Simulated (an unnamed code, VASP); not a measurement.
# InRh: VASP beside the unnamed code

Wanted: the spread between two codes on one cell, functional and k mesh. The cell is taken from a series of runs on this material, whose earlier steps may have relaxed, scaled, displaced or heated it; both programs get it as it stands.

Method: plane waves, with VASP 6.6.1 beside it; LDA, in the unnamed code.

### 1. The structure

The structure is cubic, space group Pm-3m (No. 221). The conventional cell has a = 3.160 Å, b = 3.160 Å, c = 3.160 Å, α = 90.00°, β = 90.00°, γ = 90.00°. In has 8 Rh at 2.74 Å nearest. Nearest to Rh lie 8 In at 2.74 Å. Farther neighbours are not listed.

Structure file:

```cif
data_structure
_symmetry_space_group_name_H-M 'Pm-3m'
_symmetry_Int_Tables_number 221
_cell_length_a 3.1603
_cell_length_b 3.1603
_cell_length_c 3.1603
_cell_angle_alpha 90.000
_cell_angle_beta 90.000
_cell_angle_gamma 90.000
_cell_volume 31.56
loop_
_atom_site_label
_atom_site_type_symbol
_atom_site_symmetry_multiplicity
_atom_site_Wyckoff_symbol
_atom_site_fract_x
_atom_site_fract_y
_atom_site_fract_z
_atom_site_occupancy
In1 In 1 b 0.50000 0.50000 0.50000 1
Rh1 Rh 1 a 0.00000 0.00000 0.00000 1
```

### 2. VASP: relaxation of cell and atoms, LDA

The relaxed volume is the usual yardstick between codes: in a stiff, nearly cubic crystal its relative difference is about their pressure difference at one cell divided by the bulk modulus.

Lines of VASP's logs that name or quote its potential files are left out.

Input file INCAR:

```
  ALGO = Normal
  EDIFF = 1E-6
  EDIFFG = -0.001
  ENCUT = 600
  IBRION = 2
  ISIF = 3
  ISMEAR = 1
  LASPH = True
  LCHARG = False
  LREAL = False
  LWAVE = False
  NELM = 60
  NSW = 80
  PREC = Accurate
  SIGMA = 0.15
```

Input file POSCAR:

```
InRh
1.0
    3.1602742517      0.0000000000      0.0000000000
    0.0000000000      3.1602742517      0.0000000000
    0.0000000000      0.0000000000      3.1602742517
In Rh
1 1
Direct
    0.5000000000      0.5000000000      0.5000000000
    0.0000000000      0.0000000000      0.0000000000
```

Input file KPOINTS:

```
k-points
0
Gamma
  12 12 12
```

PAW data sets: In_d and Rh_pv (LDA family, release 64).

Launch:

```
$ mpirun -np 1 vasp_std > vasp.out
```

Numbers of over 12 decimals in the logs are rounded to 6 here.

What it wrote:

```text
[banner, memory and clock lines left out]
POSCAR found type information on POSCAR InRh
 POSCAR found :  2 types and       2 ions
 LDA part: xc-table for (Slater(with rela. corr.)+CA(PZ))
 , standard interpolation
 POSCAR, INCAR and KPOINTS ok, starting setup
 FFT: planning ... GRIDC
 FFT: planning ... GRID_SOFT
 FFT: planning ... GRID
 WAVECAR not read
 entering main loop
N       E                     dE             d eps       ncg     rms          rms(c)
DAV:   1     0.277315600425E+03    0.27732E+03   -0.17397E+04  3104   0.246E+03
DAV:   2     0.812795346500E+00   -0.27650E+03   -0.27057E+03  3130   0.525E+02
DAV:   3    -0.127509206588E+02   -0.13564E+02   -0.13270E+02  3366   0.125E+02
DAV:   4    -0.130868531470E+02   -0.33593E+00   -0.33549E+00  3612   0.188E+01
DAV:   5    -0.130989445770E+02   -0.12091E-01   -0.12090E-01  4092   0.377E+00    0.918E+00
DAV:   6    -0.128617049797E+02    0.23724E+00   -0.86276E-01  3536   0.115E+01    0.375E+00
DAV:   7    -0.128152449859E+02    0.46460E-01   -0.23425E-01  3908   0.651E+00    0.210E+00
DAV:   8    -0.127988338186E+02    0.16411E-01   -0.54123E-02  3656   0.199E+00    0.530E-01
DAV:   9    -0.127970589725E+02    0.17748E-02   -0.27461E-03  3736   0.872E-01    0.798E-02
DAV:  10    -0.127970163154E+02    0.42657E-04   -0.83830E-05  3720   0.160E-01    0.546E-02
DAV:  11    -0.127970143823E+02    0.19331E-05   -0.70785E-06  3504   0.256E-02    0.947E-03
DAV:  12    -0.127970144056E+02   -0.23378E-07   -0.17341E-07  1754   0.554E-03
   1 F= -.12797014E+02 E0= -.12796503E+02  d E =-.127970E+02
       N       E                     dE             d eps       ncg     rms          rms(c)
DAV:   1    -0.128483084829E+02   -0.51294E-01   -0.96340E-01  3456   0.154E+01    0.170E+00
DAV:   2    -0.128072968468E+02    0.41012E-01   -0.47108E-01  3138   0.598E+00    0.713E-01
DAV:   3    -0.127974749623E+02    0.98219E-02   -0.56378E-02  3704   0.270E+00    0.204E-01
DAV:   4    -0.127966892138E+02    0.78575E-03   -0.29023E-03  3966   0.953E-01    0.209E-01
DAV:   5    -0.127966804468E+02    0.87671E-05   -0.79418E-05  3160   0.962E-02    0.180E-01
DAV:   6    -0.127966338288E+02    0.46618E-04   -0.87865E-05  3148   0.868E-02    0.651E-03
DAV:   7    -0.127966339588E+02   -0.13002E-06   -0.16159E-06  2464   0.118E-02
   2 F= -.12796634E+02 E0= -.12796119E+02  d E =0.380447E-03
       N       E                     dE             d eps       ncg     rms          rms(c)
DAV:   1    -0.128164516852E+02   -0.19818E-01   -0.35714E-01  3450   0.926E+00    0.106E+00
DAV:   2    -0.128009215396E+02    0.15530E-01   -0.16695E-01  3132   0.363E+00    0.425E-01
DAV:   3    -0.127975771697E+02    0.33444E-02   -0.19604E-02  3726   0.164E+00    0.118E-01
DAV:   4    -0.127972891133E+02    0.28806E-03   -0.10588E-03  3964   0.563E-01    0.131E-01
DAV:   5    -0.127972878259E+02    0.12874E-05   -0.25697E-05  3120   0.529E-02    0.119E-01
DAV:   6    -0.127972686309E+02    0.19195E-04   -0.35651E-05  3138   0.564E-02    0.580E-03
DAV:   7    -0.127972685645E+02    0.66329E-07   -0.51884E-07  2008   0.113E-02
   3 F= -.12797269E+02 E0= -.12796756E+02  d E =-.254159E-03
[... lines that VASP prints between these steps are left out, but for these:]
 reached required accuracy - stopping structural energy minimisation
```

OUTCAR, selected parts (step 2):

```text
 ion  position               nearest neighbor table
   1  0.500  0.500  0.500-   2 2.74   2 2.74   2 2.74   2 2.74   2 2.74   2 2.74   2 2.74   2 2.74

   2  0.000  0.000  0.000-   1 2.74   1 2.74   1 2.74   1 2.74   1 2.74   1 2.74   1 2.74   1 2.74

----------------------------------------------------------------------------------------

  volume of cell :      31.5627

  direct lattice vectors                    reciprocal lattice vectors
     3.160274252  0.000000000  0.000000000     0.316428234  0.000000000  0.000000000
     0.000000000  3.160274252  0.000000000     0.000000000  0.316428234  0.000000000
     0.000000000  0.000000000  3.160274252     0.000000000  0.000000000  0.316428234

 Following reciprocal coordinates:
            Coordinates               Weight
  0.000000  0.000000  0.000000      1.000000
  0.083333  0.000000  0.000000      6.000000
  0.166667  0.000000  0.000000      6.000000
  0.250000  0.000000  0.000000      6.000000
  0.333333  0.000000  0.000000      6.000000
  0.416667  0.000000  0.000000      6.000000
  0.500000  0.000000  0.000000      3.000000
  0.083333  0.083333  0.000000     12.000000
  0.166667  0.083333  0.000000     24.000000
  0.250000  0.083333  0.000000     24.000000
  0.333333  0.083333  0.000000     24.000000
  0.416667  0.083333  0.000000     24.000000
  0.500000  0.083333  0.000000     12.000000
  0.166667  0.166667  0.000000     12.000000
  0.250000  0.166667  0.000000     24.000000
  0.333333  0.166667  0.000000     24.000000
  0.416667  0.166667  0.000000     24.000000
  0.500000  0.166667  0.000000     12.000000
  0.250000  0.250000  0.000000     12.000000
  0.333333  0.250000  0.000000     24.000000
  0.416667  0.250000  0.000000     24.000000
  0.500000  0.250000  0.000000     12.000000
  0.333333  0.333333  0.000000     12.000000
  0.416667  0.333333  0.000000     24.000000
 [... further k-points ...]
   k-points           NKPTS =     84   k-points in BZ     NKDIM =     84   number of bands    NBANDS=     18
[...]
15      11.8913      0.85311
     16      20.7838      0.00000
     17      22.1538      0.00000
     18      22.8248      0.00000

 k-point    14 :       0.1667    0.1667    0.0000
  band No.  band energies     occupation
      1     -34.1397      2.00000
      2     -34.1380      2.00000
      3     -34.1180      2.00000
      4      -3.0917      2.00000
      5      -2.9835      2.00000
      6      -2.7080      2.00000
      7      -2.6734      2.00000
      8      -2.6314      2.00000
      9       2.0709      2.00000
     10       8.3256      2.00000
     11       8.4582      2.00000
     12       9.6181      2.00000
     13       9.9492      2.00000
     14      10.4227      2.00000
     15      14.9553      0.00000
     16      15.4821      0.00000
     17      18.3615      0.00000
     18      23.1545      0.00000

 k-point    15 :       0.2500    0.1667    0.0000
  band No.  band energies     occupation
      1     -34.1582      2.00000
      2     -34.1371      2.00000
      3     -34.1165      2.00000
      4      -3.0619      2.00000
      5      -2.8746      2.00000
      6      -2.7571      2.00000
      7      -2.7031      2.00000
      8      -2.6374      2.00000
      9       2.6530      2.00000
     10       8.1991      2.00000
     11       8.4852      2.00000
     12       9.3357      2.00000
     13       9.7367      2.00000
     14      10.3711      2.00000
     15      13.6496     -0.00000
     16      16.1731      0.00000
     17      19.3022      0.00000
     18      22.7185      0.00000

 k-point    16 :       0.3333    0.1667    0.0000
  band No.  band energies     occupation
      1     -34.1774      2.00000
      2     -34.1356      2.00000
      3     -34.1151      2.00000
      4      -3.0396      2.00000
      5      -2.8046      2.00000
      6      -2.7588      2.00000
      7      -2.7371      2.00000
      8      -2.6390      2.00000
      9       3.4377      2.00000
     10       7.6513      2.00000
     11       8.4991      2.00000
     12       9.2684      2.00000
     13       9.5223      2.00000
     14      10.3475      2.00000
     15      12.5670     -0.00000
     16      17.1736      0.00000
     17      20.4717      0.00000
     18      22.0030      0.00000

 [... further k-points ...]

------------------------ aborting loop because EDIFF is reached ----------------------------------------

  FORCE on cell =-STRESS in cart. coord.  units (eV):
  Direction    XX          YY          ZZ          XY          YZ          ZX
  --------------------------------------------------------------------------------------
  augment   259.97483   259.97483   259.97483     0.00000    -0.00000    -0.00000
  -------------------------------------------------------------------------------------
  Total        0.0009566      0.0009566      0.0009566      0.0000000      0.0000000     -0.0000000
  in kB        0.0483798      0.0483798      0.0483798      0.0000000      0.0000000     -0.0000000
  external PRESSURE =       0.0483798 kB  Pullay stress =       0.0000000 kB

 VOLUME and BASIS-vectors are now :
 -----------------------------------------------------------------------------
  energy-cutoff  :      600.00
  volume of cell :       31.68
      direct lattice vectors                 reciprocal lattice vectors
     3.164166956 -0.000000000  0.000000000     0.316038949  0.000000000 -0.000000000
    -0.000000000  3.164166956  0.000000000     0.000000000  0.316038949  0.000000000
     0.000000000 -0.000000000  3.164166956    -0.000000000 -0.000000000  0.316038949

 POSITION                                       TOTAL-FORCE (eV/Angst)
 -----------------------------------------------------------------------------------
      1.58208      1.58208      1.58208        -0.000000     -0.000000      0.000000
      0.00000      0.00000      0.00000         0.000000      0.000000      0.000000
 -----------------------------------------------------------------------------------
    total drift:                                0.000000      0.000000      0.000000

  FREE ENERGIE OF THE ION-ELECTRON SYSTEM (eV)
  ---------------------------------------------------
  free  energy   TOTEN  =       -12.7972685645 eV

  energy  without entropy=      -12.7957302172  energy(sigma->0) =      -12.79675578

 reached required accuracy - stopping structural energy minimisation

[... 8 further parts left out ...]
```

### 3. The unnamed code: relaxation of cell and atoms, LDA

The unnamed code runs on its default PAW (the set named soft_2) files.

The same cell, functional (in two slightly different forms), mesh and smearing now go to the unnamed code, which takes its cutoff from its data sets.

Input file input.yaml:

```yaml
crystal:
  lattice:
    - [3.1602742517, 0.0, 0.0]
    - [0.0, 3.1602742517, 0.0]
    - [0.0, 0.0, 3.1602742517]
  atoms:
    - { symbol: In, position: [0.5, 0.5, 0.5] }
    - { symbol: Rh, position: [0.0, 0.0, 0.0] }
kpoints:
  mp_grid: { grid: [12, 12, 12] }
hamiltonian:
  xc: lda
scf:
  occupations: { method: methfessel_paxton, width: 0.15 }
output:
  forces: true
  stress: true
  eigenvalues: true
relax:
  adjacent_minimum: "off"
  f_tol: 0.001
  max_steps: 60
  cell: { stress_tol: 0.01 }
```

Launch:

```
$ dft run input.yaml --threads 2 --pin off --max-ram 5120MiB --backend cpu --events-out ev --progress --plain --runs-dir out
```

What it wrote:

```text
Engine: dft, x86_64-unknown-linux-gnu
Pseudopotentials: kind: paw
Pseudopotential: In, paw, valence charge 13, recommended cutoff 420 eV (normal), In.paw
Pseudopotential: Rh, paw, valence charge 17, recommended cutoff 420 eV (normal), Rh.paw
Functional definition: SPW92
  exchange = slater_x
  correlation = pw_c
Crystal: 2 atoms, lattice volume = 31.563 Å³
Basis set: ecut = 420 eV, 619 PW (Γ)
Bands: 19, of which v1, the nominal top of the filled ones, is band 15 counted from 1 (14 counted from 0)
Symmetry: 48 space group operations
Space group: Pm-3m (ITA 221), of the structure as read, at distance tolerance 3.2e-5 Å
k-points: 84 of 1728
Non-local potential: In, projectors of the file, l = 0: 2, l = 1: 2, l = 2: 2, l = 3: 2
Non-local potential: Rh, projectors of the file, l = 0: 3, l = 1: 2, l = 2: 2, l = 3: 1
PAW form: soft (Blöchl's): semilocal exchange-correlation on the pseudo side does not see the compensation charge
PAW frozen core: In, regenerated for the run's functional, and the local potential with it (the file was generated under x = pbe(κ = 0.804, μ = 0.219515), c = pbe(β = 0.066725))
PAW frozen core: Rh, regenerated for the run's functional, and the local potential with it (the file was generated under x = pbe(κ = 0.804, μ = 0.219515), c = pbe(β = 0.066725))
PAW one-centre angular grid: In, 590 points (default); XC on 64 Gauss nodes
PAW one-centre angular grid: Rh, 590 points (default); XC on 64 Gauss nodes
Initial density: superposition of atomic densities (neutral atoms: chi_scale 0, normalization atom), corrected by the library's trained network
Initial wavefunctions: pseudopotential atomic-orbital guess
Functional: x = slater, c = lda
SCF iter   1: F=—  HF=-11736.710555 eV  |F-HF|=—  |Δ(HF+E_count)|=         —  Δρ=1.41e-2  dr2=6.30e-2  ethr=1.77e-3  ⟨swp⟩=5.2  Hψ=6761  notcnv=0
preconditioner: auto → none  [metal: Δε(μ)=0.032 eV  Ē_g=13.865 eV  σ=0.150 eV  W_gap=0.18  n_scr=6 (ndim 8)  ℏωp=31.0 eV  f_vac=0.000  D(μ)=1.38/eV (n_scr^D=18)  sad-step TF]
SCF iter   2: F=—  HF=-11736.701066 eV  |F-HF|=—  |Δ(HF+E_count)|=   9.49e-3  S|Δr|=    0.00e0  Δρ=7.85e-3  dr2=2.39e-2  ethr=2.10e-4  ⟨swp⟩=1.0  Hψ=2270  notcnv=0
SCF iter   3: F=—  HF=-11736.695895 eV  |F-HF|=—  |Δ(HF+E_count)|=   5.17e-3  S|Δr|=    0.00e0  Δρ=1.82e-3  dr2=6.53e-4  ethr=7.96e-5  ⟨swp⟩=2.0  Hψ=1904  notcnv=0
SCF iter   4: F=—  HF=-11736.695626 eV  |F-HF|=—  |Δ(HF+E_count)|=   2.68e-4  S|Δr|=    0.00e0  Δρ=2.75e-4  dr2=1.96e-5  ethr=2.18e-6  ⟨swp⟩=2.0  Hψ=2145  notcnv=0
SCF iter   5: F=—  HF=-11736.695625 eV  |F-HF|=—  |Δ(HF+E_count)|=   1.63e-6  S|Δr|=    0.00e0  Δρ=6.43e-5  dr2=4.90e-7  ethr=6.52e-8  ⟨swp⟩=2.1  Hψ=2064  notcnv=0
SCF iter   6: F=-11736.695625 eV  HF=-11736.695625 eV  |F-HF|=3.96e-9  |Δ(HF+E_count)|=   1.22e-8  S|Δr|=    0.00e0  Δρ=8.21e-6  dr2=9.44e-9  ethr=3.33e-10  ⟨swp⟩=6.9  Hψ=7425  notcnv=0
SCF 1 converged in 6 iterations: F = -11736.695625 eV  dr2 = 9.44e-9
  greatest PAW one-centre occupation: 1.000 electrons in one spin orbital (limit 2), on the Rh atom at site 1 (counted from 0), in its partial waves of l = 0
relax step   1: F+E_penalty+E_count = -11736.69562468 eV  Δ(F+E_penalty+E_count) = +0.000e0 eV  max|allowed force component| = 7.389e-29 eV/Å  Δτ_max = 0.0000 Å  P = +0.029 GPa  Ω = 31.563 Å³  (6 SCF iters, dr2 threshold 1.00e-7 eV, accepted)
[...]
relax step   2: F+E_penalty+E_count = -11736.69561925 eV  Δ(F+E_penalty+E_count) = +5.435e-6 eV  max|allowed force component| = 3.602e-29 eV/Å  Δτ_max = 0.0000 Å  P = -0.038 GPa  Ω = 31.574 Å³  energy of the carried Pulay correction = -5.132e-6 eV  (3 SCF iters, dr2 threshold 2.04e-9 eV, rejected (line search))
[...]
relax step   3: F+E_penalty+E_count = -11736.69562290 eV  Δ(F+E_penalty+E_count) = +1.787e-6 eV  max|allowed force component| = 1.880e-29 eV/Å  Δτ_max = 0.0000 Å  P = +0.000 GPa  Ω = 31.567 Å³  energy of the carried Pulay correction = -2.215e-6 eV  (4 SCF iters, accepted)
[...]
relax step   4: F+E_penalty+E_count = -11736.69562488 eV  Δ(F+E_penalty+E_count) = -1.985e-6 eV  max|allowed force component| = 8.546e-30 eV/Å  Δτ_max = 0.0000 Å  P = +0.000 GPa  Ω = 31.567 Å³  stress off target by 5.66e-5 GPa  SCF on the basis re-selected at this cell (its energy is not comparable with the rows above)  (4 SCF iters)
basis re-selected at this cell: Δ(F+E_penalty+E_count) = -1.985e-6 eV, ΔP = +0.000 GPa vs the last step (what re-selecting the basis moved, of the pressure what is left beyond the Pulay correction that the steps carried, after the strain that the cell walked since its last selection, with what the two solves' SCF thresholds leave and, on support functions, any second-order correction that the steps lacked; it is no m [...]
SCF converged after 4 iterations
Stability not checked: this state was not tested for a lower state beside it, because cold or Methfessel-Paxton smearing, or corrected tetrahedra, fill the levels in a way that the test cannot read (fill_not_monotonic; see scf.lower_state_search)
Free energy (F): -11736.695625 eV
Harris-Foulkes:  -11736.695625 eV  (|F-HF|=0.00e0)
Internal energy: -11736.694095 eV  (E = F + TS)
E sigma→0 (E₀):  -11736.695243 eV
Entropy (-TS):   -0.001529 eV (-0.765 meV/atom)
Fermi energy:    18.651363 eV
Step filling:    the computed levels leave a gap of 0.0120 eV = 0.1 smearing widths at the electron count; against every level under it full and every level over it empty, smearing changes F+E_penalty+E_count by -0.743 meV and its σ→0 estimate by -0.360 meV
--- Per-component energies (eV) ---
  E_band       = -62.086754
  E_kinetic    = 825.419631
  E_local      = -2564.015940  (includes V_loc(G=0)·N_el)
  E_nonlocal   = 734.159034
  E_hartree    = 953.675993
  E_xc         = -436.080326
  E_vxc        = -381.895272  (∫ρ·V_xc dr)
  E_paw        = -7482.902766  (= ΣΔE_a)
  E_vpaw       = -583.106963  (= ΣTr[D̂ρ^β])
  E_aug_tail   = 0.000777  (compensation charges beyond the density's cutoff)
  E_ewald      = -3767.857516
  E_core_change = 0.907019  (= ΣΔE_core)
  E_smearing   = -0.001529  (= −TS)
  E_closure    = -0.000000  (closes the sum)
  Σ components = -11736.695625   (vs F -11736.695625, Δ=0.00e0)
--- Forces (eV/Å), atoms counted from 1 ---
  atom   1  In     0.00000000     0.00000000     0.00000000
  atom   2  Rh    -0.00000000     0.00000000    -0.00000000
  max |Σ_I F_I| component: 4.47e-30 eV/Å
--- Stress (GPa, compression-positive) ---
        0.000057      -0.000000       0.000000
       -0.000000       0.000057       0.000000
        0.000000       0.000000       0.000057
  P = ⅓ Tr σ = 0.0001 GPa (0.001 kbar)
--- Band table (eV; the first three rows and the last of 84) ---
  k-point 0: bands = [... 11 lower, 15.0837, 17.3612, 17.3612, 17.3612, 23.2247, 23.2247, 23.2247, 29.9101]
  k-point 1: bands = [... 11 lower, 15.1021, 17.2219, 17.2219, 17.3520, 22.5304, 23.5141, 23.5141, 30.1745]
  k-point 2: bands = [... 11 lower, 15.1070, 16.8846, 16.8846, 17.3267, 21.1178, 24.3015, 24.3015, 30.1935]
  k-point 83: bands = [... 11 lower, 13.6151, 18.1474, 18.1474, 18.8691, 23.0449, 23.0449, 23.0449, 24.4991]
--- Relaxed structure (3 steps of the walk, 2 accepted, 1 SCFs on fresh bases) ---
  F+E_penalty+E_count = -11736.69562488 eV   max|allowed force component| = 8.546e-30 eV/Å   (the final SCF, on the basis selected at the relaxed cell)
  cell:  # Å, volume = 31.5675 Å³
    - [3.160433, 0.0, 0.0]
    - [0.0, 3.160433, 0.0]
    - [0.0, 0.0, 3.160433]
  atoms:
    - { symbol: In, position: [0.5, 0.5, 0.5] }
    - { symbol: Rh, position: [0, 0, 0] }
```

Run time: 1.8 s. Hardware: 2 threads of AMD EPYC 9R45 (Zen 5), shared host; peak memory 0.43 GiB.

In the SCF lines HF is the Harris–Foulkes energy and dr2 the Hartree energy of the density residual, in eV; the loop may stop once dr2 is under the threshold and the program's other checks hold. Hψ counts applications of the Hamiltonian.

### 4. Side by side

Known differences besides the potentials themselves: the two LDA forms differ slightly; the data sets hold 30 valence electrons in the unnamed code (on its default PAW (the set named soft_2) files) and 28 in VASP; the cutoff is 420 eV in the unnamed code and 600 eV in VASP; VASP's log shows a relativistic correction to its local exchange, the unnamed code's none; the unnamed code adds a Pulay correction to the stress that steers its cell, VASP none. Total energies have different zeros and are not compared.

Both answers:

```
                                         quantity  unnamed  VASP  difference
                                      volume (Å³)   31.57  31.68     -0.35 %
edge a after relaxation, in the typed setting (Å)   3.160  3.164     -0.12 %
```

### 5. Outcome

| Quantity | Value |
| --- | --- |
| difference in volume (relaxation of cell and atoms, LDA) | -0.35 % |

In words: The difference in volume is -0.35 % (relaxation of cell and atoms, LDA), within the 1.2 % picked in this series as the mark of a large difference, as far as the stopping tolerances let one tell. The data sets hold unlike numbers of valence electrons (30 in the unnamed code and 28 in VASP), so part of the differences may come from the potentials. Such differences can come from data sets, numerical settings and the points named under the comparisons, not from the functional's error against experiment.

[Lines on the potential files, build, host, timing and source positions are cut from VASP's logs without a mark.]

[Logs are printed without paths, hosts, clocks, repeated set-up lines and the standing remarks that a program may print on its own settings, such as how far it seeks lower states.]

[Hosts, paths, dates, database ids (printed as entryN), source tags and the programs' standing remarks are cut or masked in the printed files.]

[VASP runs that did not converge can be left out without a line of their own.]
